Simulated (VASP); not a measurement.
# What goes wrong when the gap of CaF2 (Fluorite) is computed with a bad input, part 2 of 2

Aim: see how common mistakes in a band-structure run show up, on CaF2 (Fluorite). The starting structure is a measured crystal structure from the Crystallography Open Database. Cell and atoms stay as given unless a step says otherwise.

VASP 6.6.1.

Results so far: reference 6.907 eV; a wide metal-type smearing 6.925 eV; a k mesh far too coarse and no band path 7.068 eV.

### Step 5. Bands with no empty bands

Level of this step: LDA; plane waves and PAW (Ca_sv, F) (VASP).

A slip made on purpose: no empty bands. Against step 2 the input has NBANDS = 12 and no band path (also changed: NELM).

Contents of INCAR:

```
SYSTEM = CaF2
PREC = Accurate
ENCUT = 460
EDIFF = 1E-06
NELM = 60
ISMEAR = 0
SIGMA = 0.03
LREAL = .FALSE.
ALGO = Normal
GGA = CA
NBANDS = 12
LORBIT = 11
LWAVE = .FALSE.
LCHARG = .FALSE.
KPAR = 4
```

Contents of POSCAR:

```
CaF2
1.0
    0.0000000000      2.7310000000      2.7310000000
    2.7310000000      0.0000000000      2.7310000000
    2.7310000000      2.7310000000      0.0000000000
Ca F
1 2
Direct
    0.0000000000      0.0000000000      0.0000000000
    0.7500000000      0.7500000000      0.7500000000
    0.2500000000      0.2500000000      0.2500000000
```

Contents of KPOINTS:

```
Automatic mesh
0
Gamma
8 8 8
0 0 0
```

Potentials, in the order of the species: Ca_sv and F (LDA family, release 64).

Started as:

```sh
> mpirun -np 4 vasp_std
```

What it wrote:

```text
[... set-up lines as in an earlier step ...]
 entering main loop
       N       E                     dE             d eps       ncg     rms          rms(c)
DAV:   1     0.249520952773E+03    0.24952E+03   -0.12960E+04   696   0.186E+03
DAV:   2    -0.356144837065E+01   -0.25308E+03   -0.25308E+03   920   0.467E+02
DAV:   3    -0.196335602853E+02   -0.16072E+02   -0.16072E+02   724   0.129E+02
DAV:   4    -0.202264996592E+02   -0.59294E+00   -0.59294E+00  1216   0.225E+01
[...]
DAV:  10    -0.189652962605E+02   -0.22326E-03   -0.30548E-04   904   0.183E-01    0.319E-02
DAV:  11    -0.189652882494E+02    0.80111E-05   -0.35920E-05   856   0.841E-02    0.952E-03
DAV:  12    -0.189652880005E+02    0.24895E-06   -0.58191E-06   812   0.304E-02
 -----------------------------------------------------------------------------
|                                                                             |
|           W    W    AA    RRRRR   N    N  II  N    N   GGGG   !!!           |
|           W    W   A  A   R    R  NN   N  II  NN   N  G    G  !!!           |
|           W    W  A    A  R    R  N N  N  II  N N  N  G       !!!           |
|           W WW W  AAAAAA  RRRRR   N  N N  II  N  N N  G  GGG   !            |
|           WW  WW  A    A  R   R   N   NN  II  N   NN  G    G                |
|           W    W  A    A  R    R  N    N  II  N    N   GGGG   !!!           |
|                                                                             |
|     Your highest band is occupied at some k-points! Unless you are          |
|     performing a calculation for an insulator or semiconductor, without     |
|     unoccupied bands, you have included TOO FEW BANDS!! Please increase     |
|     the parameter NBANDS in file INCAR to ensure that the highest band      |
|     is unoccupied at all k-points. It is always recommended to include      |
|     a few unoccupied bands to accelerate the convergence of                 |
|     molecular-dynamics runs (even for insulators or semiconductors),        |
|     since the presence of unoccupied bands improves wavefunction            |
|     prediction and helps to suppress 'band-crossings'.                      |
|                                                                             |
 -----------------------------------------------------------------------------

   1 F= -.18965288E+02 E0= -.18965288E+02  d E =-.539908E-29
```

The job ended after 11 s (4 MPI ranks of AMD EPYC 7R43, shared host; peak memory 0.43 GiB).

Parts of OUTCAR (step 5):

```text
  Total       -1.9255544     -1.9255544     -1.9255544      0.0000000      0.0000000      0.0000000
  in kB      -75.7305795    -75.7305795    -75.7305795      0.0000000      0.0000000      0.0000000
  external PRESSURE =     -75.7305795 kB  Pullay stress =       0.0000000 kB

 POSITION                                       TOTAL-FORCE (eV/Angst)
 -----------------------------------------------------------------------------------
      0.00000      0.00000      0.00000        -0.000000      0.000000     -0.000000
      4.09650      4.09650      4.09650        -0.000000     -0.000000     -0.000000
      1.36550      1.36550      1.36550         0.000000      0.000000      0.000000
 -----------------------------------------------------------------------------------
    total drift:                                0.000000      0.000000      0.000000

  FREE ENERGIE OF THE ION-ELECTRON SYSTEM (eV)
  ---------------------------------------------------
  free  energy   TOTEN  =       -18.9652880005 eV

  energy  without entropy=      -18.9652880005  energy(sigma->0) =      -18.96528800

[... 1 part as in an earlier step ...]

[... 2 further parts left out ...]
[key lines of the parts left out:]
E-fermi :  -1.1348
```

The run converges, yet it holds no empty band, so no gap can be read from it.

### Step 6. Bands with one electron missing

A slip made on purpose: one electron missing. Against step 2 the input has NELECT = 23 (also changed: NELM).

INCAR, as its differences from that of step 5:

```diff
@@ -10,3 +10,3 @@
 GGA = CA
-NBANDS = 12
+NBANDS = 25
 LORBIT = 11
@@ -15 +15,2 @@
 KPAR = 4
+NELECT = 23
```

POSCAR is that of step 5.

KPOINTS is that of step 5.

Contents of KPOINTS_OPT:

```
Line mode
10
Line-mode
Reciprocal
  0.00000000   0.00000000   0.00000000 GAMMA
  0.50000000   0.00000000   0.50000000 X

  0.50000000   0.00000000   0.50000000 X
  0.50000000   0.25000000   0.75000000 W

  0.50000000   0.25000000   0.75000000 W
  0.37500000   0.37500000   0.75000000 K

  0.37500000   0.37500000   0.75000000 K
  0.00000000   0.00000000   0.00000000 GAMMA

  0.00000000   0.00000000   0.00000000 GAMMA
  0.50000000   0.50000000   0.50000000 L

  0.50000000   0.50000000   0.50000000 L
  0.62500000   0.25000000   0.62500000 U

  0.62500000   0.25000000   0.62500000 U
  0.50000000   0.25000000   0.75000000 W

  0.50000000   0.25000000   0.75000000 W
  0.50000000   0.50000000   0.50000000 L

  0.50000000   0.50000000   0.50000000 L
  0.37500000   0.37500000   0.75000000 K

  0.62500000   0.25000000   0.62500000 U
  0.50000000   0.00000000   0.50000000 X
```

Started as:

```sh
> mpirun -np 4 vasp_std
```

What it wrote:

```text
[... set-up lines as in an earlier step ...]
 entering main loop
       N       E                     dE             d eps       ncg     rms          rms(c)
DAV:   1     0.172028355880E+03    0.17203E+03   -0.11143E+04  1450   0.828E+02
DAV:   2    -0.819926533508E+01   -0.18023E+03   -0.17314E+03  1703   0.260E+02
DAV:   3    -0.161039029268E+02   -0.79046E+01   -0.77922E+01  1728   0.542E+01
DAV:   4    -0.163160734945E+02   -0.21217E+00   -0.21195E+00  1801   0.759E+00
DAV:   5    -0.163186410793E+02   -0.25676E-02   -0.25674E-02  1716   0.790E-01BRMIX: very serious problems
 the old and the new charge density differ
 old charge density:    24.00000 new   23.00000
BRMIX: very serious problems
 the old and the new charge density differ
 old charge density:    24.00000 new   23.00000
BRMIX: very serious problems
 the old and the new charge density differ
 old charge density:    24.00000 new   23.00000
BRMIX: very serious problems
 the old and the new charge density differ
 old charge density:    24.00000 new   23.00000
    0.469E+00
[...]
DAV:  13    -0.167056434994E+02    0.96546E-06   -0.28314E-06  1562   0.116E-02
   1 F= -.16705643E+02 E0= -.16703120E+02  d E =-.504605E-02
 Start KPOINTS_OPT (optional k-point list driver)
k-point batch [1-29\100]
       N       E                     dE             ncg
DAV:   1    -0.354792267690E+04   -0.23643E+05     1450
DAV:   2    -0.868057572229E+04   -0.51327E+04     1744
DAV:   3    -0.889873555788E+04   -0.21816E+03     1680
DAV:   4    -0.890300864202E+04   -0.42731E+01     1707
DAV:   5    -0.890309690909E+04   -0.88267E-01     1594
DAV:   6    -0.890309924447E+04   -0.23354E-02     1650
DAV:   7    -0.890309930692E+04   -0.62453E-04     1551
DAV:   8    -0.890309930859E+04   -0.16688E-05     1104
DAV:   9    -0.890309930869E+04   -0.94964E-07      877
[...]
k-point batch [88-100\100]
       N       E                     dE             ncg
DAV:   1     0.105239197003E+05   -0.12561E+05      650
DAV:   2     0.819781767429E+04   -0.23261E+04      787
DAV:   3     0.809947851160E+04   -0.98339E+02      763
DAV:   4     0.809756944121E+04   -0.19091E+01      710
DAV:   5     0.809753190950E+04   -0.37532E-01      716
DAV:   6     0.809753103205E+04   -0.87745E-03      728
DAV:   7     0.809753100832E+04   -0.23737E-04      720
DAV:   8     0.809753100771E+04   -0.60579E-06      511
```

The job ended after 53 s (4 MPI ranks; peak memory 0.52 GiB; 3.4 min of CPU time).

OUTCAR, selected parts (step 6):

```text
  Total       -7.2007062     -7.2007062     -7.2007062      0.0000000      0.0000000      0.0000000
  in kB     -283.1982569   -283.1982569   -283.1982569      0.0000000      0.0000000      0.0000000
  external PRESSURE =    -283.1982569 kB  Pullay stress =       0.0000000 kB

  FREE ENERGIE OF THE ION-ELECTRON SYSTEM (eV)
  ---------------------------------------------------
  free  energy   TOTEN  =       -16.7056434994 eV

  energy  without entropy=      -16.7005974525  energy(sigma->0) =      -16.70312048

[... 3 parts as in an earlier step ...]

[... 1 further part left out ...]
[key lines of the parts left out:]
E-fermi :  -3.0757
```

With one electron missing there is no gap to read, since by its occupations the run counts as a metal (its levels may still leave one).

### Step 7. Comparison

| run | gap (eV) | change (eV) | core minutes |
| --- | --- | --- | --- |
| reference | 6.907 | - | 3.87 |
| a wide metal-type smearing | 6.925 | 0.017 | 3.6 |
| a k mesh far too coarse and no band path | 7.068 | 0.16 | 0.253 |
| no empty bands | - | - | 0.747 |
| one electron missing | none | - | 3.53 |

Core minutes are wall time times ranks of the run shown, on a shared host.

### Step 8. What came out

| Quantity | Value |
| --- | --- |
| reference gap | 6.907 eV |
| gap with a wide metal-type smearing | 6.925 eV |
| gap with a k mesh far too coarse and no band path | 7.068 eV |
| gap with one electron missing | none to read from the occupations |
| run with no empty bands | converged |

In words: The run without empty bands converged, and still can't show a gap. Finished, but with signs in the output that stand out against the reference: a wide metal-type smearing, with the gap changed by +0.02 eV (signs: a large entropy term in the energy); one electron missing, with no gap to read, since by its occupations the run counts as a metal (its levels may still leave one) (signs: a warning on the charge density and a stress of up to 28.3 GPa). Finished, and of the signs looked for here (warnings, stress, forces, entropy, moments, translations away from zero, imaginary modes) none stands out against the reference by the marks set here, though the gap is off: a k mesh far too coarse and no band path, with the gap changed by +0.16 eV. Further runs on this material are not shown.

[Lines on the potential files, build, host, timing and source positions are cut from VASP's logs without a mark.]

[Logs are printed without paths, hosts, clocks, repeated set-up lines and the standing remarks that a program may print on its own settings, such as how far it seeks lower states.]

[Hosts, paths, dates, database ids (printed as entryN), source tags and the programs' standing remarks are cut or masked in the printed files.]
